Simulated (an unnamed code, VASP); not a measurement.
# FeNi (Tetrataenite) in two plane-wave programs

Aim: how closely do two programs agree when they are given the same cell, functional and k mesh? The cell is taken from a series of VASP runs on this material, whose earlier steps may have relaxed, scaled or displaced it; both programs get it as it stands.

Program: the unnamed code. Level of theory: plane waves, with VASP 6.6.1 beside it; relaxation of cell and atoms at PBEsol. Results are calculated unless marked as measured.

### Step 1. The structure

It takes space group P4/mmm (No. 123, tetragonal). Conventional cell: a = 2.467 Å, b = 2.467 Å, c = 3.533 Å, α = 90.00°, β = 90.00°, γ = 90.00°. Ni has 4 Ni at 2.47 Å and 8 Fe at 2.48 Å nearest. Nearest to Fe lie 4 Fe at 2.47 Å and 8 Ni at 2.48 Å. Farther neighbours are not listed.

### Step 2. VASP: relaxation of cell and atoms, PBEsol

The relaxed volume is the usual yardstick between codes: its relative difference is about their pressure difference at one cell divided by the bulk modulus.

Lines of VASP's logs that name or quote its potential files are left out.

INCAR reads:

```
SYSTEM = FeNi
PREC = Accurate
ENCUT = 450
EDIFF = 1E-06
NELM = 100
ISMEAR = 1
SIGMA = 0.15
LREAL = .FALSE.
ALGO = Normal
GGA = PS
NBANDS = 19
ISPIN = 2
MAGMOM = 1 3
LASPH = .TRUE.
LMAXMIX = 4
LORBIT = 11
LWAVE = .FALSE.
LCHARG = .FALSE.
KPAR = 4
IBRION = 2
NSW = 50
ISIF = 3
EDIFFG = -0.006
```

POSCAR reads:

```
FeNi
1.0
    2.4673595699      0.0000000000      0.0000000000
    0.0000000000      2.4673595699      0.0000000000
    0.0000000000      0.0000000000      3.5330452222
Ni Fe
1 1
Direct
    0.5000000000      0.5000000000      0.5000000000
    0.0000000000      0.0000000000      0.0000000000
```

KPOINTS reads:

```
Automatic mesh
0
Gamma
18 18 12
0 0 0
```

Potentials, in the order of the species: Ni and Fe (PBE family, release 64).

On the command line:

```console
$ mpirun -np 4 vasp_std
```

Numbers of over 12 decimals in the logs are rounded to 6 here.

What it wrote:

```text
[banner, memory and clock lines left out]
running    4 mpi-ranks, on    1 nodes
 distrk:  each k-point on    1 cores,    4 groups
 distr:  one band on    1 cores,    1 groups

 POSCAR found type information on POSCAR NiFe
 POSCAR found :  2 types and       2 ions
|                                                                             |
|               ----> ADVICE to this user running VASP <----                  |
|                                                                             |
|     You enforced a specific xc type in the INCAR file but a different       |
|     [... a line on the potential file left out ...]
|     I HOPE YOU KNOW WHAT YOU ARE DOING!                                     |
|                                                                             |

 LDA part: xc-table for (Slater+PW92), standard interpolation
 POSCAR, INCAR and KPOINTS ok, starting setup
 FFT: planning ... GRIDC
 FFT: planning ... GRID_SOFT
 FFT: planning ... GRID
 WAVECAR not read
 entering main loop
       N       E                     dE             d eps       ncg     rms          rms(c)
DAV:   1     0.749468719760E+02    0.74947E+02   -0.78057E+03 32348   0.119E+03
DAV:   2    -0.139895421266E+02   -0.88936E+02   -0.80095E+02 29455   0.211E+02
DAV:   3    -0.174968423201E+02   -0.35073E+01   -0.33949E+01 32043   0.526E+01
DAV:   4    -0.175322697011E+02   -0.35427E-01   -0.35409E-01 34404   0.480E+00
DAV:   5    -0.175331163758E+02   -0.84667E-03   -0.84663E-03 33152   0.719E-01    0.167E+01
DAV:   6    -0.156905311224E+02    0.18426E+01   -0.93841E+00 31894   0.647E+01    0.990E+00
DAV:   7    -0.165818506549E+02   -0.89132E+00   -0.54295E+00 37551   0.611E+01    0.195E+01
DAV:   8    -0.151837252660E+02    0.13981E+01   -0.27345E+00 38008   0.433E+01    0.393E+00
DAV:   9    -0.151740263579E+02    0.96989E-02   -0.88299E-02 39506   0.423E+00    0.183E+00
DAV:  10    -0.151626099564E+02    0.11416E-01   -0.81567E-03 47173   0.182E+00    0.639E-01
DAV:  11    -0.151613326909E+02    0.12773E-02   -0.93779E-04 42747   0.495E-01    0.203E-01
DAV:  12    -0.151613822302E+02   -0.49539E-04   -0.22059E-04 41230   0.241E-01    0.759E-02
DAV:  13    -0.151613882229E+02   -0.59927E-05   -0.18141E-05 36654   0.778E-02    0.320E-02
DAV:  14    -0.151613910325E+02   -0.28096E-05   -0.22632E-06 27824   0.243E-02    0.143E-02
DAV:  15    -0.151613908850E+02    0.14752E-06   -0.46124E-07 17229   0.114E-02
   1 F= -.15161391E+02 E0= -.15161583E+02  d E =-.151614E+02  mag=     3.1598
 curvature:   0.00 expect dE= 0.000E+00 dE for cont linesearch  0.000E+00
 trial: gam= 0.00000 g(F)=  0.000E+00 g(S)=  0.494E-05 ort = 0.000E+00 (trialstep = 0.100E+01)
 search vector abs. value=  0.494E-05
 bond charge predicted
       N       E                     dE             d eps       ncg     rms          rms(c)
DAV:   1    -0.151614479682E+02   -0.56936E-04   -0.55520E-04 32629   0.371E-01    0.746E-02
DAV:   2    -0.151615696140E+02   -0.12165E-03   -0.74561E-04 36858   0.729E-01    0.168E-01
DAV:   3    -0.151614015145E+02    0.16810E-03   -0.56106E-04 37920   0.676E-01    0.535E-02
DAV:   4    -0.151613899200E+02    0.11594E-04   -0.20552E-05 40497   0.117E-01    0.144E-02
DAV:   5    -0.151613889005E+02    0.10196E-05   -0.13416E-06 19715   0.168E-02    0.555E-03
DAV:   6    -0.151613884218E+02    0.47863E-06   -0.86681E-07 15731   0.968E-03
   2 F= -.15161388E+02 E0= -.15161579E+02  d E =0.246315E-05  mag=     3.1604
 trial-energy change:    0.000002  1 .order   -0.000001   -0.000005    0.000003
 step:   0.6552(harm=  0.6552)  dis= 0.00000  next Energy=   -15.161393 (dE=-0.162E-05)
 reached required accuracy - stopping structural energy minimisation
```

Hardware: 4 MPI ranks of AMD EPYC 7R43 (Zen 3), shared host.

OUTCAR, selected parts (step 2):

```text
ion  position               nearest neighbor table
   1  0.500  0.500  0.500-   2 2.48   2 2.48   2 2.48   2 2.48   2 2.48   2 2.48   2 2.48   2 2.48

  LATTYP: Found a simple tetragonal cell.
 ALAT       =     2.4673595699
 C/A-ratio  =     1.4319133965

 Subroutine GETGRP returns: Found 16 space group operations
 (whereof 16 operations were pure point group operations)

The static configuration has the point symmetry D_4h.

 Found    385 irreducible k-points:

   k-points           NKPTS =    385   k-points in BZ     NKDIM =    385   number of bands    NBANDS=     19

   dimension x,y,z NGX =    18 NGY =   18 NGZ =   24
   dimension x,y,z NGXF=    36 NGYF=   36 NGZF=   48

   ENCUT  =  450.0 eV  33.07 Ry    5.75 a.u.   4.27  4.27  6.11*2*pi/ulx,y,z

   NELECT =      18.0000    total number of electrons

 k-points in reciprocal lattice and weights: Automatic mesh
   0.00000000  0.00000000  0.00000000       0.000
   0.05555556  0.00000000  0.00000000       0.001
   0.11111111  0.00000000  0.00000000       0.001
   0.16666667  0.00000000  0.00000000       0.001
   0.22222222  0.00000000  0.00000000       0.001
   0.27777778  0.00000000  0.00000000       0.001
   0.33333333  0.00000000  0.00000000       0.001
   0.38888889  0.00000000  0.00000000       0.001
   0.44444444  0.00000000  0.00000000       0.001
[...]
0.50000000  0.44444444  0.50000000       0.001
   0.50000000  0.50000000  0.50000000       0.000

 average (electrostatic) potential at core
       1 -83.2677       2 -41.1266

 E-fermi :   7.9174

 spin component 1
 k-point     1 :       0.0000    0.0000    0.0000
  band No.  band energies     occupation
    ...
      7       6.3643      1.00000
      8       6.5818      1.00000
      9       7.3614      1.00000
     10       7.5936      1.00463
     11       7.5936      1.00463
     12      10.1734     -0.00000
     13      17.4431      0.00000
     14      23.0755      0.00000
     15      23.0755      0.00000
     16      28.1447      0.00000
    ...

 k-point     2 :       0.0556    0.0000    0.0000
  band No.  band energies     occupation
    ...
      7       6.3671      1.00000
      8       6.5607      1.00000
      9       7.3204      1.00000
     10       7.3697      1.00000
     11       7.5790      1.00321
     12      10.4774     -0.00000
     13      17.4566      0.00000
     14      22.2742      0.00000
     15      23.2053      0.00000
     16      28.6013      0.00000
    ...

 k-point     3 :       0.1111    0.0000    0.0000
  band No.  band energies     occupation
    ...
      7       6.3826      1.00000
      8       6.5003      1.00000
      9       6.8871      1.00000
     10       7.2045      1.00000
     11       7.5355      1.00094
     12      11.2006      0.00000
     13      17.4890      0.00000
     14      20.6027      0.00000
     15      23.5877      0.00000
     16      29.2115      0.00000
    ...

 k-point     4 :       0.1667    0.0000    0.0000
  band No.  band energies     occupation
    ...
      7       6.3584      1.00000
      8       6.4095      1.00000
      9       6.4346      1.00000
     10       7.0317      1.00000
     11       7.4637      1.00008
     12      12.1320      0.00000
     13      17.4384      0.00000
     14      18.8502      0.00000
     15      24.2046      0.00000
     16      29.0786      0.00000
    ...

 k-point     5 :       0.2222    0.0000    0.0000
  band No.  band energies     occupation
    ...
      7       5.8689      1.00000
      8       6.3011      1.00000
      9       6.5661      1.00000
     10       6.8266      1.00000
     11       7.3646      1.00000
     12      13.1880      0.00000
     13      16.4240      0.00000
     14      18.1404      0.00000
     15      25.0308      0.00000
     16      27.5597      0.00000
    ...

 k-point     6 :       0.2778    0.0000    0.0000
  band No.  band energies     occupation
    ...
      7       5.7836      1.00000
      8       6.1898      1.00000
      9       6.6150      1.00000
     10       6.8125      1.00000
     11       7.2400      1.00000
     12      14.3377      0.00000
     13      14.7112      0.00000
     14      18.3176      0.00000
     15      25.9423      0.00000
     16      26.0392      0.00000
    ...

  Total       -0.0104723     -0.0104723     -0.0045041      0.0000000      0.0000000     -0.0000000
  in kB       -0.7797377     -0.7797377     -0.3353590      0.0000000      0.0000000     -0.0000000
  external PRESSURE =      -0.6316114 kB  Pullay stress =       0.0000000 kB

  energy-cutoff  :      450.00
  volume of cell :       21.52
      direct lattice vectors                 reciprocal lattice vectors
     2.467486679  0.000000000 -0.000000000     0.405270678 -0.000000000 -0.000000000
     0.000000000  2.467486679 -0.000000000     0.000000000  0.405270678  0.000000000
     0.000000000  0.000000000  3.534236884     0.000000000  0.000000000  0.282946512

 POSITION                                       TOTAL-FORCE (eV/Angst)
 -----------------------------------------------------------------------------------
      1.23374      1.23374      1.76712        -0.000000      0.000000      0.000000
      0.00000      0.00000      0.00000         0.000000      0.000000      0.000000
 -----------------------------------------------------------------------------------
    total drift:                                0.000000     -0.000000     -0.000000

  FREE ENERGIE OF THE ION-ELECTRON SYSTEM (eV)
  ---------------------------------------------------
  free  energy   TOTEN  =       -15.1613884218 eV

  energy  without entropy=      -15.1619607353  energy(sigma->0) =      -15.16157919

 reached required accuracy - stopping structural energy minimisation

 total charge
# of ion       s       p       d       tot
------------------------------------------
    1        0.538   0.578   8.330   9.446
    2        0.495   0.544   6.231   7.270
--------------------------------------------------
tot          1.033   1.122  14.561  16.716

 magnetization (x)
# of ion       s       p       d       tot
------------------------------------------
    1       -0.027  -0.061   0.704   0.615
    2       -0.001  -0.020   2.553   2.532
--------------------------------------------------
tot         -0.028  -0.081   3.257   3.147

[... 6 further parts left out ...]
```

CONTCAR:

```
FeNi
   1.00000000000000
     2.4674866787698186    0.0000000000000000   -0.0000000000000000
     0.0000000000000000    2.4674866787698186   -0.0000000000000000
     0.0000000000000000    0.0000000000000000    3.5342368844241245
  Ni              Fe
     1     1
Direct
     0.5000000000000000    0.5000000000000000    0.5000000000000000
     0.0000000000000000    0.0000000000000000    0.0000000000000000
```

The run keeps the 16 symmetry operations of its start, so it cannot find a distortion of lower symmetry.

(Part 1 of 2 ends here.)

[Lines on the potential files, build, host, timing and source positions are cut from VASP's logs without a mark.]

[Logs are printed without paths, hosts, clocks, repeated set-up lines and the standing remarks that a program may print on its own settings, such as how far it seeks lower states.]

[Hosts, paths, dates, database ids (printed as entryN), source tags and the programs' standing remarks are cut or masked in the printed files.]
